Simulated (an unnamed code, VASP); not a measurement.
# GaS (GaS monolayer (from R-3m)) in two plane-wave programs, part 2 of 2

One calculation is typed for both programs; each brings its own data sets. How far apart do they land? Of the first pair: The structure shown is the start of the unnamed-code relaxation below; VASP solves that cell, so the two are compared at the walk's first step.

VASP 6.6.1 and the unnamed code.

So far: The starting structure; the unnamed code: relaxation, PBEsol; VASP: single point, PBEsol, start cell, pair 1.

**3. VASP: single point, PBEsol, start cell, pair 1 (continued)**

Level of this step: PBEsol; plane waves and PAW (Ga_d, S) (VASP).

Numbers of over 12 decimals in the logs are rounded to 6 here.

OUTCAR, selected parts (step 3):

```text
ion  position               nearest neighbor table
   1  0.667  0.333  0.397-   3 2.34   3 2.34   3 2.34   2 2.44
   2  0.667  0.333  0.471-   4 2.34   4 2.34   4 2.34   1 2.44
   3  0.000  0.000  0.364-   1 2.34   1 2.34   1 2.34
   4  0.333  0.667  0.503-   2 2.34   2 2.34   2 2.34

  LATTYP: Found a hexagonal cell.
 ALAT       =     3.6036490000
 C/A-ratio  =     9.1392893703

 Subroutine GETGRP returns: Found 12 space group operations
 (whereof  6 operations were pure point group operations)

The static configuration has the point symmetry C_3v.
 The point group associated with its full space group is D_3d.

 Found     16 irreducible k-points:

   k-points           NKPTS =     16   k-points in BZ     NKDIM =     16   number of bands    NBANDS=     25

   dimension x,y,z NGX =    24 NGY =   24 NGZ =  216
   dimension x,y,z NGXF=    48 NGYF=   48 NGZF=  432

   ENCUT  =  400.0 eV  29.40 Ry    5.42 a.u.   5.88  5.88 53.71*2*pi/ulx,y,z

   NELECT =      38.0000    total number of electrons

 k-points in reciprocal lattice and weights: Automatic mesh
   0.00000000  0.00000000  0.00000000       0.008
   0.09090909  0.00000000  0.00000000       0.050
   0.18181818  0.00000000  0.00000000       0.050
   0.27272727  0.00000000  0.00000000       0.050
   0.36363636  0.00000000  0.00000000       0.050
   0.45454545  0.00000000  0.00000000       0.050
   0.09090909  0.09090909  0.00000000       0.050
   0.18181818  0.09090909  0.00000000       0.099
   0.27272727  0.09090909  0.00000000       0.099
[...]
0.27272727  0.27272727  0.00000000       0.050
   0.36363636  0.27272727  0.00000000       0.050

 dipolmoment           0.000000      0.000000      0.000000 electrons x Angstroem

 average (electrostatic) potential at core
       1 -73.3408       2 -73.3408       3 -94.9046       4 -94.9046

 E-fermi :  -2.7987

 k-point     1 :       0.0000    0.0000    0.0000
  band No.  band energies     occupation
    ...
     15      -4.9506      2.00000
     16      -4.9506      2.00000
     17      -4.8770      2.00000
     18      -4.8769      2.00000
     19      -4.0642      2.00000
     20      -1.6394      0.00000
     21      -0.5338      0.00000
     22       1.2283      0.00000
     23       1.2283      0.00000
     24       1.7831      0.00000
    ...

 k-point     2 :       0.0909    0.0000    0.0000
  band No.  band energies     occupation
    ...
     15      -5.5468      2.00000
     16      -5.4430      2.00000
     17      -5.0911      2.00000
     18      -4.9901      2.00000
     19      -3.9908      2.00000
     20      -1.1543      0.00000
     21      -0.0739      0.00000
     22       0.8288      0.00000
     23       1.3935      0.00000
     24       1.8449      0.00000
    ...

 k-point     3 :       0.1818    0.0000    0.0000
  band No.  band energies     occupation
    ...
     15      -6.5882      2.00000
     16      -6.2861      2.00000
     17      -5.4230      2.00000
     18      -5.2749      2.00000
     19      -3.9720      2.00000
     20      -0.7328      0.00000
     21       0.0709      0.00000
     22       0.5880      0.00000
     23       1.7239      0.00000
     24       2.0235      0.00000
    ...

  Total       -0.6561040     -0.6561037     -0.1260925     -0.0000001      0.0000000      0.0000000
  in kB       -2.8380027     -2.8380017     -0.5454181     -0.0000005      0.0000000      0.0000000
  external PRESSURE =      -2.0738075 kB  Pullay stress =       0.0000000 kB

  energy-cutoff  :      400.00
  volume of cell :      370.40
      direct lattice vectors                 reciprocal lattice vectors
     3.603649000  0.000000000  0.000000000     0.277496504  0.160212667  0.000000000
    -1.801824000  3.120851000  0.000000000     0.000000000  0.320425422  0.000000000
     0.000000000  0.000000000 32.934791000     0.000000000  0.000000000  0.030363029

 POSITION                                       TOTAL-FORCE (eV/Angst)
 -----------------------------------------------------------------------------------
      1.80182      1.04028     13.06555         0.000000      0.000000      0.072289
      1.80182      1.04028     15.50185        -0.000000      0.000000     -0.072289
      0.00000      0.00000     12.00000        -0.000000      0.000000     -0.037667
     -0.00000      2.08057     16.56740         0.000000     -0.000000      0.037667
 -----------------------------------------------------------------------------------
    total drift:                                0.000576     -0.000513     -0.000804

  FREE ENERGIE OF THE ION-ELECTRON SYSTEM (eV)
  ---------------------------------------------------
  free  energy   TOTEN  =       -18.0394666457 eV

  energy  without entropy=      -18.0394666457  energy(sigma->0) =      -18.03946665

 vacuum level on the upper side and lower side of the slab         2.192         2.192

 total charge
# of ion       s       p       d       tot
------------------------------------------
    1        0.879   0.775  10.016  11.671
    2        0.879   0.775  10.016  11.671
    3        1.340   2.359   0.000   3.699
    4        1.340   2.359   0.000   3.699
--------------------------------------------------
tot          4.438   6.268  20.033  30.739

[... 3 further parts left out ...]
```

**4. Comparison**

Known differences besides the potentials themselves: the unnamed code cuts the interaction across the vacuum, VASP repeats the sheet with a dipole correction (LDIPOL); the cutoff is 420 eV in the unnamed code and 400 eV in VASP; the unnamed code makes its cores anew for this functional, VASP keeps those of its PBE data sets. Total energies have different zeros and are not compared.

Forces (eV/Å; atoms numbered as in POSCAR):

```tsv
atom	unnamed code x, y, z	VASP x, y, z
Ga1	0.000, 0.000, 0.065	0.000, 0.000, 0.072
Ga2	0.000, 0.000, -0.065	0.000, 0.000, -0.072
S3	0.000, 0.000, -0.036	0.000, 0.000, -0.038
S4	0.000, 0.000, 0.036	0.000, 0.000, 0.038
```

The forces differ by 3.1 meV/Å r.m.s., which is 9.4 % of the r.m.s. force of 0.033 eV/Å (both taken over all components). Where the cell holds vacuum, a pressure given here is an average over it and none of the material.

**5. The unnamed code: relaxation, PBEsol**

This run makes the geometry at which the two programs are then compared.

The structure compared here is the end of the unnamed-code relaxation.

This is the run of step 2 again, met here at its other cell.

**6. VASP: single point, PBEsol, relaxed cell, pair 2**

The same cell, functional, mesh and smearing now go to VASP, with its own data sets.

The input, INCAR:

```
SYSTEM = GaS
PREC = Accurate
ENCUT = 400
EDIFF = 1E-06
NELM = 120
ISMEAR = -1
SIGMA = 0.02
LREAL = .FALSE.
ALGO = Normal
GGA = PS
NBANDS = 25
LORBIT = 11
LWAVE = .FALSE.
LCHARG = .FALSE.
ISIF = 2
LDIPOL = .TRUE.
IDIPOL = 3
DIPOL = 0.5 0.5 0.434
LVHAR = .TRUE.
LASPH = .TRUE.
GGA_COMPAT = .FALSE.
EFERMI = MIDGAP
NELMDL = -8
```

The input, POSCAR:

```
GaS
1.0
    3.5756985484     -0.0000002864      0.0000000000
   -1.7878490262      3.0966459224      0.0000000000
    0.0000000000      0.0000000000     32.9347905337
Ga S
2 2
Direct
    0.6666666667      0.3333333333      0.3967790417
    0.6666666667      0.3333333333      0.4706136314
    0.0000000000      0.0000000000      0.3638771293
    0.3333333333      0.6666666667      0.5035155439
```

The input, KPOINTS:

```
Automatic mesh
0
Gamma
11 11 1
0 0 0
```

The projector-augmented-wave data sets are Ga_d and S (PBE family, release 64).

On the command line:

```
$ mpirun -np 1 vasp_std
```

What it wrote:

```text
[banner, memory and clock lines left out]
running    1 mpi-ranks, on    1 nodes
[...]
[... a notice as in an earlier step ...]

 LDA part: xc-table for (Slater+PW92), standard interpolation
 POSCAR, INCAR and KPOINTS ok, starting setup
[...]
entering main loop
       N       E                     dE             d eps       ncg     rms          rms(c)
DAV:   1     0.234059186432E+03    0.23406E+03   -0.14882E+04   936   0.110E+03
DAV:   2     0.114440456734E+02   -0.22262E+03   -0.21899E+03  1031   0.258E+02
DAV:   3    -0.175004795904E+02   -0.28945E+02   -0.28759E+02  1143   0.991E+01
DAV:   4    -0.185241468715E+02   -0.10237E+01   -0.10218E+01  1128   0.207E+01
[...]
DAV:  24    -0.180447727214E+02   -0.12554E-05   -0.32111E-08   733   0.128E-03    0.222E-04
DAV:  25    -0.180447737290E+02   -0.10076E-05   -0.30782E-08   692   0.226E-03    0.299E-04
DAV:  26    -0.180447742036E+02   -0.47465E-06   -0.13369E-08   723   0.120E-03
   1 F= -.18044774E+02 E0= -.18044774E+02  d E =0.000000E+00
```

Parts of OUTCAR (step 6):

```text
  Total       -0.1587879     -0.1587879     -0.1361731      0.0000000     -0.0000000      0.0000000
  in kB       -0.6976227     -0.6976227     -0.5982665      0.0000000     -0.0000000      0.0000000
  external PRESSURE =      -0.6645040 kB  Pullay stress =       0.0000000 kB

 POSITION                                       TOTAL-FORCE (eV/Angst)
 -----------------------------------------------------------------------------------
      1.78785      1.03222     13.06783        -0.000000      0.000000      0.004968
      1.78785      1.03222     15.49956         0.000000     -0.000000     -0.004968
      0.00000      0.00000     11.98422         0.000000     -0.000000      0.000447
      0.00000      2.06443     16.58318        -0.000000      0.000000     -0.000447
 -----------------------------------------------------------------------------------
    total drift:                               -0.000000     -0.000001     -0.000563

  FREE ENERGIE OF THE ION-ELECTRON SYSTEM (eV)
  ---------------------------------------------------
  free  energy   TOTEN  =       -18.0447742036 eV

  energy  without entropy=      -18.0447742036  energy(sigma->0) =      -18.04477420

[... 1 part as in an earlier step ...]

[... 2 further parts left out ...]
[key lines of the parts left out:]
E-fermi :  -2.7250
```

**7. Comparison**

Compared:

```tsv
quantity	unnamed code	VASP	difference
gap on the k mesh (eV)	2.518	2.537	-0.019
```

The largest component of a force difference here is 5 meV/Å. A gap on the mesh is an upper bound, since the band edges may lie between its points. Where the cell holds vacuum, a pressure given here is an average over it and none of the material.

**8. Outcome**

```
r.m.s. force difference (single point, PBEsol, start cell, pair 1)           : 3.1 meV/Å
difference in gap on the k mesh (single point, PBEsol, relaxed cell, pair 2) : -0.019 eV
```

**Reading.** The r.m.s. force difference is 3.1 meV/Å (single point, PBEsol, start cell, pair 1), within the 12 meV/Å picked in this series as the mark of a large difference. How closely two codes agree says nothing of how well the functional describes the real material.

[Lines on the potential files, build, host, timing and source positions are cut from VASP's logs without a mark.]

[Logs are printed without paths, hosts, clocks, repeated set-up lines and the standing remarks that a program may print on its own settings, such as how far it seeks lower states.]

[Hosts, paths, dates, database ids (printed as entryN), source tags and the programs' standing remarks are cut or masked in the printed files.]

[VASP runs that did not converge can be left out without a line of their own.]
